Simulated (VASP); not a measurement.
**RbCl (rock salt): computed properties**

Level of theory: r2SCAN meta-GGA, VASP's PBE PAW potentials (set 64) (plane waves; VASP).

```json
{
 "space_group": "Fm-3m (225)",
 "cell": "a = 6.6145 Å, b = 6.6145 Å, c = 6.6145 Å, α = 90.00°, β = 90.00°, γ = 90.00°",
 "volume_per_atom": "36.17 Å³/atom",
 "band gap (over mesh and band path)": "5.55 eV",
 "smallest direct gap (over mesh and band path)": "5.55 eV",
 "band_edge_character_without_spin_orbit_coupling": "direct, Γ to Γ",
 "band_gap_with_spin_orbit_coupling": "5.51 eV",
 "density": "2.78 g/cm³",
 "mean ε∞ (independent particles)": "2.42"
}
```

```cif
data_Cl4Rb4
_chemical_formula_sum 'Rb4 Cl4'
_space_group_name_H-M_alt 'Fm-3m'
_space_group_IT_number 225
_space_group_name_Hall '-F 4 2 3'
_cell_length_a 6.61448
_cell_length_b 6.61448
_cell_length_c 6.61448
_cell_angle_alpha 90.000
_cell_angle_beta 90.000
_cell_angle_gamma 90.000
loop_
_atom_site_label
_atom_site_type_symbol
_atom_site_symmetry_multiplicity
_atom_site_Wyckoff_symbol
_atom_site_fract_x
_atom_site_fract_y
_atom_site_fract_z
_atom_site_occupancy
Rb1 Rb 4 a 0.00000 0.00000 0.00000 1
Cl1 Cl 4 b 0.50000 0.50000 0.50000 1
```
(The calculation used a cell of 2 atoms; values per cell refer to that cell.)

Measured: gap 8.50 eV (computed value off by -2.95 eV), as given by Aguado et al., (1998), arXiv:cond-mat/9809176.

The compound is RbCl in the rock salt structure. It was relaxed first. Symmetry was kept, so distortions that lower it aren't found.
